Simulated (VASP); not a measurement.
# IrOs (P-6m2) in VASP: relaxation of cell and atoms with r2SCAN

Aim: the relaxation of cell and atoms of IrOs with r2SCAN.

Everything below comes from runs of VASP 6.6.1. Logs are shortened: lines on timing, memory, paths and dates and some standing lists are left out, and cuts for length are marked.

## 1. The cell of the first run

The structure is hexagonal, space group P-6m2 (No. 187). Conventional cell: a = 2.709 Å, b = 2.709 Å, c = 4.316 Å, α = 90.00°, β = 90.00°, γ = 120.00°. Os (site symmetry -6m2) has 6 Ir at 2.67 Å and 6 Os at 2.71 Å within 3.5 Å. Ir (site symmetry -6m2) has 6 Os at 2.67 Å and 6 Ir at 2.71 Å within 3.5 Å.

## 2. Relaxation of cell and atoms, r2SCAN, target pressure 12 GPa, at which the enthalpy is minimised

POSCAR reads:

```
IrOs
1.0
    2.7087044248      0.0000000000      0.0000000000
   -1.3543522124      2.3458068433      0.0000000000
    0.0000000000      0.0000000000      4.3161545366
Os Ir
1 1
Direct
    0.3333333333      0.6666666667      0.0000000000
    0.6666666667      0.3333333333      0.5000000000
```

INCAR.step1 reads:

```
PREC     = Accurate       # precision mode
ENCUT    = 600            # plane-wave cutoff, eV
ISMEAR   = 0              # smearing method
SIGMA    = 0.1            # smearing width, eV
LREAL    = False          # projectors in reciprocal space
LASPH    = True           # aspherical terms in the spheres
NELM     = 100            # most SCF steps
GGA      = PE             # functional
ALGO     = Normal         # electronic algorithm
EDIFF    = 1E-4           # SCF threshold, eV
LWAVE    = True           # write WAVECAR
LCHARG   = False          # write CHGCAR
```

INCAR.step2 reads:

```
PREC     = Accurate       # precision mode
ENCUT    = 600            # plane-wave cutoff, eV
EDIFF    = 1E-6           # SCF threshold, eV
ISMEAR   = 0              # smearing method
SIGMA    = 0.1            # smearing width, eV
LREAL    = False          # projectors in reciprocal space
LASPH    = True           # aspherical terms in the spheres
NELM     = 100            # most SCF steps
ALGO     = Normal         # electronic algorithm
ISIF     = 3              # what is computed and relaxed
LWAVE    = False          # write WAVECAR
LCHARG   = False          # write CHGCAR
METAGGA  = R2SCAN         # meta-GGA
LMIXTAU  = True         
IBRION   = 2              # ionic algorithm
NSW      = 70             # ionic steps
EDIFFG   = -0.008         # ionic threshold
PSTRESS  = 120.0        
ISTART   = 1
```

KPOINTS reads:

```
Automatic mesh
0
Gamma
  18 18 10
```

Potentials or basis: VASP PAW PBE potentials, release 64 (Os, Ir).

The run is started by

```bash
cat potpaw_PBE.64/Os/POTCAR potpaw_PBE.64/Ir/POTCAR > POTCAR
cp INCAR.step1 INCAR
mpirun -np 1 vasp_std > vasp.out
cp INCAR.step2 INCAR
mpirun -np 1 vasp_std > vasp.out
```

OUTCAR:

```text
PREC = Accurate
   ENCUT = 600
   EDIFF = 1E-6
   ISMEAR = 0
   LREAL = False
   LASPH = True
   NELM = 100
   ISIF = 3
   METAGGA = R2SCAN
   IBRION = 2
   NSW = 70
   EDIFFG = -0.008
   PSTRESS = 120.0
   ISTART = 1

 ion  position               nearest neighbor table
   1  0.333  0.667  0.000-   2 2.67   2 2.67   2 2.67   2 2.67   2 2.67   2 2.67
   2  0.667  0.333  0.500-   1 2.67   1 2.67   1 2.67   1 2.67   1 2.67   1 2.67

  LATTYP: Found a hexagonal cell.
 ALAT       =     2.7087044248
 C/A-ratio  =     1.5934387293

  Lattice vectors:

 A1 = (   2.7087044248,   0.0000000000,   0.0000000000)
 A2 = (  -1.3543522124,   2.3458068433,   0.0000000000)
 A3 = (   0.0000000000,   0.0000000000,   4.3161545366)

Analysis of symmetry for initial positions (statically):
=====================================================================
 Subroutine PRICEL returns:
 Original cell was already a primitive cell.

 Routine SETGRP: Setting up the symmetry group for a
 hexagonal supercell.

 Subroutine GETGRP returns: Found 12 space group operations
 (whereof 12 operations were pure point group operations)
 out of a pool of 24 trial point group operations.

The static configuration has the point symmetry D_3h.

Analysis of symmetry for dynamics (positions and initial velocities):
=====================================================================
 Subroutine PRICEL returns:
 Original cell was already a primitive cell.

 Routine SETGRP: Setting up the symmetry group for a
 hexagonal supercell.

 Subroutine GETGRP returns: Found 12 space group operations
 (whereof 12 operations were pure point group operations)
 out of a pool of 24 trial point group operations.

The dynamic configuration has the point symmetry D_3h.

 Subroutine INISYM returns: Found 12 space group operations
 (whereof 12 operations are pure point group operations),
 and found     1 'primitive' translations

----------------------------------------------------------------------------------------

                                     Primitive cell

  volume of cell :      27.4253

  direct lattice vectors                    reciprocal lattice vectors
     2.708704425  0.000000000  0.000000000     0.369180185  0.213146279  0.000000000
    -1.354352212  2.345806843  0.000000000     0.000000000  0.426292558  0.000000000
     0.000000000  0.000000000  4.316154537     0.000000000  0.000000000  0.231687719

  length of vectors
     2.708704425  2.708704425  4.316154537     0.426292558  0.426292558  0.231687719

  position of ions in fractional coordinates (direct lattice)
     0.333333333  0.666666667  0.000000000
     0.666666667  0.333333333  0.500000000

  ion indices of the primitive-cell ions
   primitive index   ion index
                 1           1
                 2           2

----------------------------------------------------------------------------------------

 KPOINTS: Automatic mesh

Automatic generation of k-mesh.
 Grid dimensions read from file:
 generate k-points for:   18   18   10

 Generating k-lattice:

  Cartesian coordinates                     Fractional coordinates (reciprocal lattice)
     0.020510010  0.011841460  0.000000000     0.055555556  0.000000000  0.000000000
     0.000000000  0.023682920  0.000000000     0.000000000  0.055555556  0.000000000
     0.000000000  0.000000000  0.023168772     0.000000000  0.000000000  0.100000000

  Length of vectors
     0.023682920  0.023682920  0.023168772

  Shift w.r.t. Gamma in fractional coordinates (k-lattice)
     0.000000000  0.000000000  0.000000000

 Subroutine IBZKPT returns following result:
 ===========================================

 Found    222 irreducible k-points:

 Following reciprocal coordinates:
            Coordinates               Weight
  0.000000  0.000000  0.000000      1.000000
  0.055556  0.000000  0.000000      6.000000
  0.111111  0.000000  0.000000      6.000000
  0.166667  0.000000  0.000000      6.000000
  0.222222  0.000000  0.000000      6.000000
  0.277778  0.000000  0.000000      6.000000
[... 16 lines left out ...]
  0.333333  0.111111  0.000000     12.000000
  0.388889  0.111111  0.000000     12.000000
 [... further k-points ...]
   k-points           NKPTS =    222   k-points in BZ     NKDIM =    222   number of bands    NBANDS=     12
   number of dos      NEDOS =    301   number of ions     NIONS =      2
   total plane-waves  NPLWV =  20736
   dimension x,y,z NGX =    24 NGY =   24 NGZ =   36
   dimension x,y,z NGXF=    48 NGYF=   48 NGZF=   72
   ions per type =               1   1
   NGX,Y,Z   is equivalent  to a cutoff of  14.73, 14.73, 13.87 a.u.
   NGXF,Y,Z  is equivalent  to a cutoff of  29.46, 29.46, 27.73 a.u.
 SYSTEM =  unknown system
   PREC   = accura    normal or accurate (medium, high low for compatibility)
   ISTART =      1    job   : 0-new  1-cont  2-samecut
   ICHARG =      0    charge: 1-file 2-atom 10-const
   ISPIN  =      1    spin polarized calculation?
   LNONCOLLINEAR =      F non collinear calculations
   LSORBIT =      F    spin-orbit coupling
   LASPH  =      T    aspherical Exc in radial PAW
   ENCUT  =  600.0 eV  44.10 Ry    6.64 a.u.   5.41  5.41  8.62*2*pi/ulx,y,z
   NELM   =    100;   NELMIN=  2; NELMDL=  0     # of ELM steps
   EDIFF  = 0.1E-05   stopping-criterion for ELM
   LREAL  =      F    real-space projection
   EDIFFG = -.8E-02   stopping-criterion for IOM
   NSW    =     70    number of steps for IOM
   IBRION =      2    ionic relax: 0-MD 1-quasi-New 2-CG
   NFREE  =      1    steps in history (QN), initial steepest desc. (CG)
   ISIF   =      3    stress and relaxation
   ISYM   =      2    0-nonsym 1-usesym 2-fastsym
   POTIM  = 0.5000    time-step for ionic-motion
   TEBEG  =    0.0;   TEEND  =   0.0 temperature during run
   PSTRESS=  120.0 pullay stress
   NELECT =      17.0000    total number of electrons
   NUPDOWN=      -1.0000    fix difference up-down
   EMIN   =  10.00;   EMAX   =-10.00  energy-range for DOS
   EFERMI =   0.00;   METHOD = LEGACY
   ISMEAR =     0;   SIGMA  =   0.10  broadening in eV -4-tet -1-fermi 0-gaus
   EFERMI_NEDOS =   21; number of points for ismear=-14 and -15
   IALGO  =     38    algorithm
   IMIX   =      4    mixing-type and parameters
     AMIX     =   0.40;   BMIX     =  1.00
     AMIX_MAG =   1.60;   BMIX_MAG =  1.00
  volume/ion in A,a.u.               =      13.71        92.54
  Fermi-wavevector in a.u.,A,eV,Ry     =   1.395857  2.637787 26.509810  1.948416
  Thomas-Fermi vector in A             =   2.519268
   LORBIT       =      0    0 simple, 1 ext, 2 COOP (PROOUT), +10 PAW based schemes
   METAGGA = R2SCAN    functional components
   LHFCALC =     F    Hartree Fock is set to
   AEXX    =    0.0000 exact exchange contribution
   IVDW    =     0    specifies the selected vdW correction
   LEPSILON=     F    determine dielectric tensor
   LRPA    =     F    only Hartree local field effects (RPA)
 conjugate gradient relaxation of ions
 non-spin polarized calculation
 Gauss-broadening in eV      SIGMA  =   0.10
  energy-cutoff  :      600.00
  volume of cell :       27.43
 maximum number of plane-waves:       942
 NGX is ok and might be reduce to    24
   NGX = 11   NGY = 11   NGZ = 17

--------------------------------------- Ionic step        1  -------------------------------------------

 number of electron      17.0000001 magnetization

 Free energy of the ion-electron system (eV)
  ---------------------------------------------------
  ext. energy  EPLUGINS =         0.00000000
  ---------------------------------------------------
  free energy    TOTEN  =      -105.26117617 eV

  energy without entropy =     -105.25574566  energy(sigma->0) =     -105.25846091

------------------------ aborting loop because EDIFF is reached ----------------------------------------

  FORCE on cell =-STRESS in cart. coord.  units (eV):
  Direction    XX          YY          ZZ          XY          YZ          ZX
  --------------------------------------------------------------------------------------
  -------------------------------------------------------------------------------------
  Total        2.4483492      2.4483492      2.5618040      0.0000000      0.0000000      0.0000000
  in kB      143.0319629    143.0319629    149.6599631      0.0000000      0.0000000      0.0000000
  external PRESSURE =      25.2412963 kB  Pullay stress =     120.0000000 kB
[... 23 lines left out ...]
  enthalpy is  TOTEN    =      -103.2070764819 eV   P V=        2.0540996832

--------------------------------------- Ionic step        2  -------------------------------------------

 number of electron      17.0000001 magnetization

 E-fermi :   9.8861     XC(G=0): -15.3326

 val. band max:        9.8747877563   @ k =   0.2778   0.1111   0.2000
 cond. band min:       9.8877601137   @ k =   0.2778   0.1111   0.3000
 fundamental gap:      0.0129723574
 Fermi energy:         9.8860640765

 k-point     1 :       0.0000    0.0000    0.0000
  band No.  band energies     occupation
      1      -1.8074      2.00000
      2       1.4165      2.00000
      3       5.9499      2.00000
      4       5.9499      2.00000
      5       6.2012      2.00000
      6       7.1146      2.00000
      7       7.1146      2.00000
      8       7.5081      2.00000
      9       7.5081      2.00000
     10       9.3017      2.00000
     11      10.8001      0.00000
     12      10.8001      0.00000
[... 494 lines left out ...]
  enthalpy is  TOTEN    =      -103.2082243756 eV   P V=        2.0647629210

--------------------------------------- Ionic step        6  -------------------------------------------

 number of electron      17.0000001 magnetization

 Free energy of the ion-electron system (eV)
  ---------------------------------------------------
  ext. energy  EPLUGINS =         0.00000000
  ---------------------------------------------------
  free energy    TOTEN  =      -105.27309044 eV

  energy without entropy =     -105.26757641  energy(sigma->0) =     -105.27033343

 E-fermi :  10.3270     XC(G=0): -15.5079

 val. band max:       10.3127459872   @ k =   0.2778   0.1111   0.2000
 cond. band min:      10.3313333942   @ k =   0.2778   0.1111   0.3000
 fundamental gap:      0.0185874070
 Fermi energy:        10.3269761720

 k-point     1 :       0.0000    0.0000    0.0000
  band No.  band energies     occupation
      1      -1.6483      2.00000
      2       1.5718      2.00000
      3       6.2264      2.00000
      4       6.2264      2.00000
      5       6.5127      2.00000
      6       7.4403      2.00000
      7       7.4403      2.00000
      8       7.8370      2.00000
      9       7.8370      2.00000
     10       9.7175      2.00000
     11      11.2708      0.00000
     12      11.2708      0.00000
[... 374 lines left out ...]
  FREE ENERGIE OF THE ION-ELECTRON SYSTEM (eV)
  ---------------------------------------------------
  free  energy   TOTEN  =      -105.2730904443 eV

  energy  without entropy=     -105.2675764075  energy(sigma->0) =     -105.27033343

  enthalpy is  TOTEN    =      -103.2082322997 eV   P V=        2.0648581445

 reached required accuracy - stopping structural energy minimisation
```

It took 5.6 min on 1 thread of Intel Xeon 6975P-C (Granite Rapids), shared host; peak memory 0.27 GiB.

What came out:

- Free energy: -105.2731 eV
- Relaxed volume: 13.78 Å³/atom
- Relaxed cell: a = 2.713 Å, b = 2.713 Å, c = 4.326 Å, α = 90.00°, β = 90.00°, γ = 120.00°
- Space group after relaxing (to 0.1 Å): P-6m2 (No. 187)
- Energy change on relaxing (the run minimises the enthalpy): -6.0 meV/atom
- Ionic steps: 6
- Pressure after relaxing: 12.0 GPa
- Band gap on the k mesh: zero (an odd number of electrons rules out a gap without spin polarisation)

Step by step:
| step | energy change (eV) | largest force (eV/Å) | pressure (GPa) | volume (Å³) |
| --- | --- | --- | --- | --- |
| 1 | 0.0000 | 0.0000 | 14.52 | 27.43 |
| 2 | -0.0396 | 0.0000 | 0.66 | 28.29 |
| 3 | -0.0122 | 0.0000 | 11.97 | 27.57 |
| 4 | -0.0120 | 0.0000 | 12.00 | 27.57 |
| 5 | -0.0118 | 0.0000 | 12.06 | 27.57 |
| 6 | -0.0119 | 0.0000 | 12.01 | 27.57 |

Final structure:
```yaml
crystal:
  lattice:
    - [2.71258, 0.00000, 0.00000]
    - [-1.35629, 2.34917, 0.00000]
    - [0.00000, 0.00000, 4.32636]
  atoms:
    - { symbol: Os, position: [0.33333, 0.66667, 0.00000] }
    - { symbol: Ir, position: [0.66667, 0.33333, 0.50000] }
```

Levels at points of the mesh, in eV from the Fermi level:
```csv
k point,band 6,band 7,band 8,band 9,band 10,band 11
"(0.00, 0.00, 0.00)",-2.89,-2.89,-2.49,-2.49,-0.61,0.94
"(0.50, 0.00, 0.00)",-3.51,-2.79,0.72,1.81,2.33,3.58
"(0.00, 0.00, 0.50)",-4.21,-3.86,-3.86,-0.38,-0.38,0.47
"(0.50, 0.00, 0.50)",-1.54,-1.06,-0.58,0.84,2.33,2.34
```

Caveat: the cell is relaxed towards a set pressure, so the run minimises the enthalpy, not the energy; the PAW data sets were made with another functional, which shifts forces and pressure a little; spin-orbit coupling is left out, which moves the levels of the heavy elements.
